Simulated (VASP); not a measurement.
# ScIn (P4/mmm) in VASP: a series of runs

The runs below take ScIn through single point, with r2SCAN.

Everything below comes from runs of VASP 6.6.1. Logs are shortened: lines on timing, memory, paths and dates and some standing lists are left out, and cuts for length are marked.

**1. The cell of the first run**

The structure is tetragonal, space group P4/mmm (No. 123). The conventional cell has a = 3.141 Å, b = 3.141 Å, c = 4.305 Å, α = 90.00°, β = 90.00°, γ = 90.00°. Within 4.1 Å of Sc (site symmetry 4/mmm) lie 8 In at 3.09 Å and 4 Sc at 3.14 Å. In (site symmetry 4/mmm) has 8 Sc at 3.09 Å and 4 In at 3.14 Å within 4.1 Å.

**2. Single point, r2SCAN, collinear spin (21.24 Å³/atom)**

Input file POSCAR:

```
ScIn
1.0
    3.1407815306      0.0000000000      0.0000000000
    0.0000000000      3.1407815306      0.0000000000
    0.0000000000      0.0000000000      4.3054881941
Sc In
1 1
Direct
    0.0000000000      0.0000000000      0.0000000000
    0.5000000000      0.5000000000      0.5000000000
```

Input file INCAR.step1:

```
SYSTEM = ScIn
PREC     = Accurate       ! precision mode
ENCUT    = 520            ! plane-wave cutoff, eV
ISMEAR   = -1             ! smearing method
SIGMA    = 0.05           ! smearing width, eV
LREAL    = .FALSE.        ! projectors in reciprocal space
LASPH    = .TRUE.         ! aspherical terms in the spheres
NELM     = 150            ! most SCF steps
ISPIN    = 2              ! spin polarisation
MAGMOM   = 1 0            ! initial moments
LMAXMIX  = 4              ! l up to which the mixer works
NBANDS   = 23             ! bands
GGA      = PE             ! functional
ALGO     = Normal         ! electronic algorithm
EDIFF    = 1E-4           ! SCF threshold, eV
LWAVE    = .TRUE.         ! write WAVECAR
LCHARG   = .FALSE.        ! write CHGCAR
```

Input file INCAR.step2:

```
SYSTEM = ScIn
PREC     = Accurate       ! precision mode
ENCUT    = 520            ! plane-wave cutoff, eV
EDIFF    = 1E-6           ! SCF threshold, eV
ISMEAR   = -1             ! smearing method
SIGMA    = 0.05           ! smearing width, eV
LREAL    = .FALSE.        ! projectors in reciprocal space
LASPH    = .TRUE.         ! aspherical terms in the spheres
NELM     = 150            ! most SCF steps
ALGO     = Normal         ! electronic algorithm
ISIF     = 2              ! what is computed and relaxed
LWAVE    = .FALSE.        ! write WAVECAR
LCHARG   = .FALSE.        ! write CHGCAR
ISPIN    = 2              ! spin polarisation
MAGMOM   = 1 0            ! initial moments
LORBIT   = 11             ! projections on sites
LMAXMIX  = 4              ! l up to which the mixer works
METAGGA  = R2SCAN         ! meta-GGA
LMIXTAU  = .TRUE.       
NBANDS   = 23             ! bands
ISTART   = 1
```

Input file KPOINTS:

```
regular mesh
0
G
  10 10 8
  0 0 0
```

Potentials or basis: VASP PAW PBE potentials, release 64 (Sc_sv, In_d).

Run with:

```sh
> cat potpaw_PBE.64/Sc_sv/POTCAR potpaw_PBE.64/In_d/POTCAR > POTCAR
> cp INCAR.step1 INCAR
> mpirun -np 1 vasp_std > vasp.out
> cp INCAR.step2 INCAR
> mpirun -np 1 vasp_std > vasp.out
```

OUTCAR:

```text
SYSTEM = ScIn
   PREC = Accurate
   ENCUT = 520
   EDIFF = 1E-6
   ISMEAR = -1
   LREAL = .FALSE.
   LASPH = .TRUE.
   NELM = 150
   ISIF = 2
   ISPIN = 2
   LORBIT = 11
   METAGGA = R2SCAN
   ISTART = 1

 ion  position               nearest neighbor table
   1  0.000  0.000  0.000-   2 3.09   2 3.09   2 3.09   2 3.09   2 3.09   2 3.09   2 3.09   2 3.09

   2  0.500  0.500  0.500-   1 3.09   1 3.09   1 3.09   1 3.09   1 3.09   1 3.09   1 3.09   1 3.09

  LATTYP: Found a simple tetragonal cell.
 ALAT       =     3.1407815306
 C/A-ratio  =     1.3708333904

  Lattice vectors:

 A1 = (   3.1407815306,   0.0000000000,   0.0000000000)
 A2 = (   0.0000000000,   3.1407815306,   0.0000000000)
 A3 = (   0.0000000000,   0.0000000000,   4.3054881941)

Analysis of symmetry for initial positions (statically):
=====================================================================
 Subroutine PRICEL returns:
 Original cell was already a primitive cell.

 Routine SETGRP: Setting up the symmetry group for a
 simple tetragonal supercell.

 Subroutine GETGRP returns: Found 16 space group operations
 (whereof 16 operations were pure point group operations)
 out of a pool of 16 trial point group operations.

The static configuration has the point symmetry D_4h.

Analysis of symmetry for dynamics (positions and initial velocities):
=====================================================================
 Subroutine PRICEL returns:
 Original cell was already a primitive cell.

 Routine SETGRP: Setting up the symmetry group for a
 simple tetragonal supercell.

 Subroutine GETGRP returns: Found 16 space group operations
 (whereof 16 operations were pure point group operations)
 out of a pool of 16 trial point group operations.

The dynamic configuration has the point symmetry D_4h.

Analysis of structural, dynamic, and magnetic symmetry:
=====================================================================
 Subroutine PRICEL returns:
 Original cell was already a primitive cell.

 Routine SETGRP: Setting up the symmetry group for a
 simple tetragonal supercell.

 Subroutine GETGRP returns: Found 16 space group operations
 (whereof 16 operations were pure point group operations)
 out of a pool of 16 trial point group operations.

The overall configuration has the point symmetry D_4h.

 Subroutine INISYM returns: Found 16 space group operations
 (whereof 16 operations are pure point group operations),
 and found     1 'primitive' translations

----------------------------------------------------------------------------------------

                                     Primitive cell

  volume of cell :      42.4715

  direct lattice vectors                    reciprocal lattice vectors
     3.140781531  0.000000000  0.000000000     0.318392091  0.000000000  0.000000000
     0.000000000  3.140781531  0.000000000     0.000000000  0.318392091  0.000000000
     0.000000000  0.000000000  4.305488194     0.000000000  0.000000000  0.232261698

  length of vectors
     3.140781531  3.140781531  4.305488194     0.318392091  0.318392091  0.232261698

  position of ions in fractional coordinates (direct lattice)
     0.000000000  0.000000000  0.000000000
     0.500000000  0.500000000  0.500000000

  ion indices of the primitive-cell ions
   primitive index   ion index
                 1           1
                 2           2

----------------------------------------------------------------------------------------

 KPOINTS: regular mesh

Automatic generation of k-mesh.
 Grid dimensions read from file:
 generate k-points for:   10   10    8

 Generating k-lattice:

  Cartesian coordinates                     Fractional coordinates (reciprocal lattice)
     0.031839209  0.000000000  0.000000000     0.100000000  0.000000000  0.000000000
     0.000000000  0.031839209  0.000000000     0.000000000  0.100000000  0.000000000
     0.000000000  0.000000000  0.029032712     0.000000000  0.000000000  0.125000000

  Length of vectors
     0.031839209  0.031839209  0.029032712

  Shift w.r.t. Gamma in fractional coordinates (k-lattice)
     0.000000000  0.000000000  0.000000000

 Subroutine IBZKPT returns following result:
 ===========================================

 Found    105 irreducible k-points:

 Following reciprocal coordinates:
            Coordinates               Weight
  0.000000  0.000000  0.000000      1.000000
  0.100000  0.000000  0.000000      4.000000
  0.200000  0.000000  0.000000      4.000000
  0.300000  0.000000  0.000000      4.000000
  0.400000  0.000000  0.000000      4.000000
  0.500000  0.000000  0.000000      2.000000
[... 16 lines left out ...]
  0.100000  0.000000  0.125000      8.000000
  0.200000  0.000000  0.125000      8.000000
 [... further k-points ...]
   k-points           NKPTS =    105   k-points in BZ     NKDIM =    105   number of bands    NBANDS=     23
   number of dos      NEDOS =    301   number of ions     NIONS =      2
   total plane-waves  NPLWV =  18432
   dimension x,y,z NGX =    24 NGY =   24 NGZ =   32
   dimension x,y,z NGXF=    48 NGYF=   48 NGZF=   64
   ions per type =               1   1
   NGX,Y,Z   is equivalent  to a cutoff of  12.70, 12.70, 12.36 a.u.
   NGXF,Y,Z  is equivalent  to a cutoff of  25.41, 25.41, 24.71 a.u.
 SYSTEM =  ScIn
   PREC   = accura    normal or accurate (medium, high low for compatibility)
   ISTART =      1    job   : 0-new  1-cont  2-samecut
   ICHARG =      0    charge: 1-file 2-atom 10-const
   ISPIN  =      2    spin polarized calculation?
   LNONCOLLINEAR =      F non collinear calculations
   LSORBIT =      F    spin-orbit coupling
   LASPH  =      T    aspherical Exc in radial PAW
   ENCUT  =  520.0 eV  38.22 Ry    6.18 a.u.   5.84  5.84  8.01*2*pi/ulx,y,z
   NELM   =    150;   NELMIN=  2; NELMDL=  0     # of ELM steps
   EDIFF  = 0.1E-05   stopping-criterion for ELM
   LREAL  =      F    real-space projection
   EDIFFG = 0.1E-04   stopping-criterion for IOM
   NSW    =      0    number of steps for IOM
   IBRION =     -1    ionic relax: 0-MD 1-quasi-New 2-CG
   NFREE  =      0    steps in history (QN), initial steepest desc. (CG)
   ISIF   =      2    stress and relaxation
   ISYM   =      2    0-nonsym 1-usesym 2-fastsym
   POTIM  = 0.5000    time-step for ionic-motion
   TEBEG  =    0.0;   TEEND  =   0.0 temperature during run
   PSTRESS=    0.0 pullay stress
   NELECT =      24.0000    total number of electrons
   NUPDOWN=      -1.0000    fix difference up-down
   EMIN   =  10.00;   EMAX   =-10.00  energy-range for DOS
   EFERMI =   0.00;   METHOD = LEGACY
   ISMEAR =    -1;   SIGMA  =   0.05  broadening in eV -4-tet -1-fermi 0-gaus
   EFERMI_NEDOS =   21; number of points for ismear=-14 and -15
   IALGO  =     38    algorithm
   IMIX   =      4    mixing-type and parameters
     AMIX     =   0.40;   BMIX     =  1.00
     AMIX_MAG =   1.60;   BMIX_MAG =  1.00
  volume/ion in A,a.u.               =      21.24       143.31
  Fermi-wavevector in a.u.,A,eV,Ry     =   1.353462  2.557672 24.923948  1.831858
  Thomas-Fermi vector in A             =   2.480715
   LORBIT       =     11    0 simple, 1 ext, 2 COOP (PROOUT), +10 PAW based schemes
   METAGGA = R2SCAN    functional components
   LHFCALC =     F    Hartree Fock is set to
   AEXX    =    0.0000 exact exchange contribution
   IVDW    =     0    specifies the selected vdW correction
   LEPSILON=     F    determine dielectric tensor
   LRPA    =     F    only Hartree local field effects (RPA)
 spin polarized calculation
  energy-cutoff  :      520.00
  volume of cell :       42.47
 maximum number of plane-waves:      1164
 NGX is ok and might be reduce to    24
   NGX = 11   NGY = 11   NGZ = 17

 number of electron      24.0000006 magnetization       0.4752415

 Free energy of the ion-electron system (eV)
  ---------------------------------------------------
  ext. energy  EPLUGINS =         0.00000000
  ---------------------------------------------------
  free energy    TOTEN  =       -35.05413413 eV

  energy without entropy =      -35.04504834  energy(sigma->0) =      -35.04959123

 E-fermi :   7.3555     XC(G=0): -11.7462

 val. band max:        7.3545121409   @ k =   0.5000   0.3000   0.0000
 cond. band min:       7.3559892688   @ k =   0.3000   0.0000   0.2500
 fundamental gap:      0.0014771279
 Fermi energy:         7.3554787900

 spin component 1

 k-point     1 :       0.0000    0.0000    0.0000
  band No.  band energies     occupation
      1     -44.4573      1.00000
      2     -22.1443      1.00000
      3     -21.9875      1.00000
      4     -21.9875      1.00000
      5      -7.8911      1.00000
      6      -7.6251      1.00000
[... 15 lines left out ...]
     22      20.3965      0.00000
     23      23.9059      0.00000
[... 575 lines left out ...]
      1     -44.4447      1.00000
      2     -22.1338      1.00000
      3     -22.1109      1.00000
      4     -21.9776      1.00000
      5      -7.7903      1.00000
      6      -7.5255      1.00000
[... 15 lines left out ...]
     22      21.2560      0.00000
     23      23.2941      0.00000

 [... further k-points ...]

 spin component 2

 k-point     1 :       0.0000    0.0000    0.0000
  band No.  band energies     occupation
      1     -44.1092      1.00000
      2     -21.9497      1.00000
      3     -21.5699      1.00000
      4     -21.5699      1.00000
      5      -7.8882      1.00000
      6      -7.6295      1.00000
[... 15 lines left out ...]
     22      20.8259      0.00000
     23      24.1385      0.00000
[... 575 lines left out ...]
      1     -44.0983      1.00000
      2     -21.9400      1.00000
      3     -21.6771      1.00000
      4     -21.5601      1.00000
      5      -7.7884      1.00000
      6      -7.5296      1.00000
[... 15 lines left out ...]
     22      21.5865      0.00000
     23      23.6193      0.00000

 [... further k-points ...]
[... 5 lines left out ...]
  --------------------------------------------------------------------------------------
  -------------------------------------------------------------------------------------
  Total        1.0545203      1.0545203      1.0987068      0.0000000     -0.0000000      0.0000000
  in kB       39.7802635     39.7802635     41.4471375      0.0000000     -0.0000000      0.0000000
  external PRESSURE =      40.3358882 kB  Pullay stress =       0.0000000 kB

 VOLUME and BASIS-vectors are now :
 -----------------------------------------------------------------------------
  energy-cutoff  :      520.00
  volume of cell :       42.47
      direct lattice vectors                 reciprocal lattice vectors
     3.140781531  0.000000000  0.000000000     0.318392091  0.000000000  0.000000000
     0.000000000  3.140781531  0.000000000     0.000000000  0.318392091  0.000000000
     0.000000000  0.000000000  4.305488194     0.000000000  0.000000000  0.232261698

 POSITION                                       TOTAL-FORCE (eV/Angst)
 -----------------------------------------------------------------------------------
      0.00000      0.00000      0.00000         0.000000      0.000000      0.000000
      1.57039      1.57039      2.15274         0.000000      0.000000      0.000000
 -----------------------------------------------------------------------------------
    total drift:                                0.000000      0.000000     -0.000000

  FREE ENERGIE OF THE ION-ELECTRON SYSTEM (eV)
  ---------------------------------------------------
  free  energy   TOTEN  =       -35.0541341300 eV

  energy  without entropy=      -35.0450483385  energy(sigma->0) =      -35.04959123

 total charge

# of ion       s       p       d       tot
------------------------------------------
    1        2.190   6.125   1.098   9.413
    2        0.880   0.921   9.828  11.629
--------------------------------------------------
tot          3.070   7.046  10.926  21.042

 magnetization (x)

# of ion       s       p       d       tot
------------------------------------------
    1        0.021   0.018   0.322   0.361
    2       -0.010  -0.020   0.008  -0.022
--------------------------------------------------
tot          0.011  -0.003   0.331   0.339
```

It took 11 min on 1 thread of Intel Xeon 8259CL, shared host; peak memory 0.29 GiB.

What came out:

| Property | Result |
| --- | --- |
| Free energy | -35.0541 eV |
| Pressure | 4.0 GPa |
| Net moment | 0.48 μB per cell |
| Site moments | Sc +0.36; In -0.02 μB |
| Valence electrons inside the program's atomic spheres | Sc 9.41; In 11.63 |

Levels at points of the mesh, in eV from the Fermi level:
Spin up:
```csv
k point,band 8,band 9,band 10,band 11,band 12,band 13,band 14,band 15,band 16,band 17
"(0.00, 0.00, 0.00)",-14.73,-14.65,-9.46,-1.07,-0.65,-0.38,2.81,2.81,3.77,6.43
"(0.50, 0.00, 0.00)",-14.70,-14.62,-5.51,-4.59,-1.23,-0.10,2.13,2.93,4.36,5.42
"(0.50, 0.50, 0.00)",-14.67,-14.42,-3.35,-1.23,-1.23,0.86,0.96,0.96,3.86,4.04
"(0.00, 0.00, 0.50)",-14.72,-14.65,-8.05,-5.38,-0.66,1.42,2.03,2.03,3.75,9.71
"(0.50, 0.00, 0.50)",-14.71,-14.59,-5.40,-3.04,-1.80,-0.95,2.40,2.44,2.86,3.97
"(0.50, 0.50, 0.50)",-14.60,-14.42,-2.28,-2.28,-2.17,-0.37,2.67,3.97,3.97,4.05
```
Spin down:
| k point | band 10 | band 11 | band 12 | band 13 | band 14 | band 15 |
| --- | --- | --- | --- | --- | --- | --- |
| (0.00, 0.00, 0.00) | -9.40 | -0.38 | -0.38 | 0.79 | 2.99 | 2.99 |
| (0.50, 0.00, 0.00) | -5.51 | -4.39 | -1.11 | 0.95 | 2.21 | 3.12 |
| (0.50, 0.50, 0.00) | -3.43 | -1.06 | -1.06 | 1.03 | 1.23 | 1.23 |
| (0.00, 0.00, 0.50) | -8.10 | -4.95 | 0.80 | 1.81 | 2.16 | 2.16 |
| (0.50, 0.00, 0.50) | -5.42 | -3.04 | -1.62 | 0.28 | 2.53 | 2.68 |
| (0.50, 0.50, 0.50) | -2.21 | -2.18 | -2.18 | -0.49 | 2.96 | 4.23 |

Caveat: the cell stands under pressure; a moment this small can come from the mesh or the smearing; the PAW data sets were made with another functional, which shifts forces and pressure a little; spin-orbit coupling is left out, which moves the levels of the heavy elements.

**3. Single point, r2SCAN, collinear spin**

This run uses another cell than the first one, of 22.35 Å³/atom.

Input file POSCAR:

```
ScIn
1.0
    3.1949435800      0.0000000000      0.0000000000
    0.0000000000      3.1949435800      0.0000000000
    0.0000000000      0.0000000000      4.3797353400
Sc In
1 1
Direct
    0.0000000000      0.0000000000      0.0000000000
    0.5000000000      0.5000000000      0.5000000000
```

Input file INCAR.step1:

```
PREC     = Accurate       # precision mode
ENCUT    = 520            # plane-wave cutoff, eV
ISMEAR   = -1             # smearing method
SIGMA    = 0.05           # smearing width, eV
LREAL    = F              # projectors in reciprocal space
LASPH    = T              # aspherical terms in the spheres
NELM     = 150            # most SCF steps
ISPIN    = 2              # spin polarisation
MAGMOM   = 1 0            # initial moments
LMAXMIX  = 4              # l up to which the mixer works
NBANDS   = 23             # bands
GGA      = PE             # functional
ALGO     = Normal         # electronic algorithm
EDIFF    = 1E-4           # SCF threshold, eV
LWAVE    = T              # write WAVECAR
LCHARG   = F              # write CHGCAR
```

Input file INCAR.step2:

```
PREC     = Accurate       # precision mode
ENCUT    = 520            # plane-wave cutoff, eV
EDIFF    = 1E-6           # SCF threshold, eV
ISMEAR   = -1             # smearing method
SIGMA    = 0.05           # smearing width, eV
LREAL    = F              # projectors in reciprocal space
LASPH    = T              # aspherical terms in the spheres
NELM     = 150            # most SCF steps
ALGO     = Normal         # electronic algorithm
ISIF     = 2              # what is computed and relaxed
LWAVE    = F              # write WAVECAR
LCHARG   = F              # write CHGCAR
ISPIN    = 2              # spin polarisation
MAGMOM   = 1 0            # initial moments
LORBIT   = 11             # projections on sites
LMAXMIX  = 4              # l up to which the mixer works
METAGGA  = R2SCAN         # meta-GGA
LMIXTAU  = T            
NBANDS   = 23             # bands
ISTART   = 1
```

Input file KPOINTS:

```
Automatic mesh
0
Gamma
  10 10 8
```

Potentials or basis: VASP PAW PBE potentials, release 64 (Sc_sv, In_d).

Run with:

```sh
> cat potpaw_PBE.64/Sc_sv/POTCAR potpaw_PBE.64/In_d/POTCAR > POTCAR
> cp INCAR.step1 INCAR
> mpirun -np 1 vasp_std > vasp.out
> cp INCAR.step2 INCAR
> mpirun -np 1 vasp_std > vasp.out
```

Run time: 11 min. Hardware: 1 thread of Intel Xeon 8259CL, shared host; peak memory 0.3 GiB.

Results (log left out):

```yaml
Free_energy: -35.0816 eV
Pressure: -0.1 GPa
Net_moment: 0.48 μB per cell
Site_moments: Sc +0.36; In -0.03 μB
Valence_electrons_inside_the_program's_atomic_spheres: Sc 9.36; In 11.57
```

Levels at points of the mesh, in eV from the Fermi level:
Spin up:
```tsv
k point	band 10	band 11	band 12	band 13	band 14	band 15
(0.00, 0.00, 0.00)	-9.19	-1.05	-0.63	-0.40	2.67	2.67
(0.50, 0.00, 0.00)	-5.45	-4.41	-1.13	-0.08	2.05	2.78
(0.50, 0.50, 0.00)	-3.27	-1.20	-1.20	0.83	0.92	0.92
(0.00, 0.00, 0.50)	-7.85	-5.25	-0.63	1.37	1.95	1.95
(0.50, 0.00, 0.50)	-5.28	-2.91	-1.79	-0.99	2.27	2.34
(0.50, 0.50, 0.50)	-2.14	-2.14	-2.00	-0.59	2.54	3.69
```
Spin down:
| k point | band 9 | band 10 | band 11 | band 12 | band 13 | band 14 | band 15 | band 16 |
| --- | --- | --- | --- | --- | --- | --- | --- | --- |
| (0.00, 0.00, 0.00) | -14.62 | -9.13 | -0.41 | -0.34 | 0.82 | 2.85 | 2.85 | 3.63 |
| (0.50, 0.00, 0.00) | -14.59 | -5.46 | -4.21 | -1.02 | 0.97 | 2.13 | 2.97 | 4.74 |
| (0.50, 0.50, 0.00) | -14.42 | -3.37 | -1.03 | -1.03 | 0.99 | 1.19 | 1.19 | 3.59 |
| (0.00, 0.00, 0.50) | -14.62 | -7.90 | -4.81 | 0.84 | 1.77 | 2.08 | 2.08 | 3.62 |
| (0.50, 0.00, 0.50) | -14.56 | -5.32 | -2.91 | -1.61 | 0.24 | 2.43 | 2.55 | 2.89 |
| (0.50, 0.50, 0.50) | -14.42 | -2.05 | -2.04 | -2.04 | -0.72 | 2.83 | 4.08 | 4.62 |

Caveat: a moment this small can come from the mesh or the smearing; the PAW data sets were made with another functional, which shifts forces and pressure a little; spin-orbit coupling is left out, which moves the levels of the heavy elements.
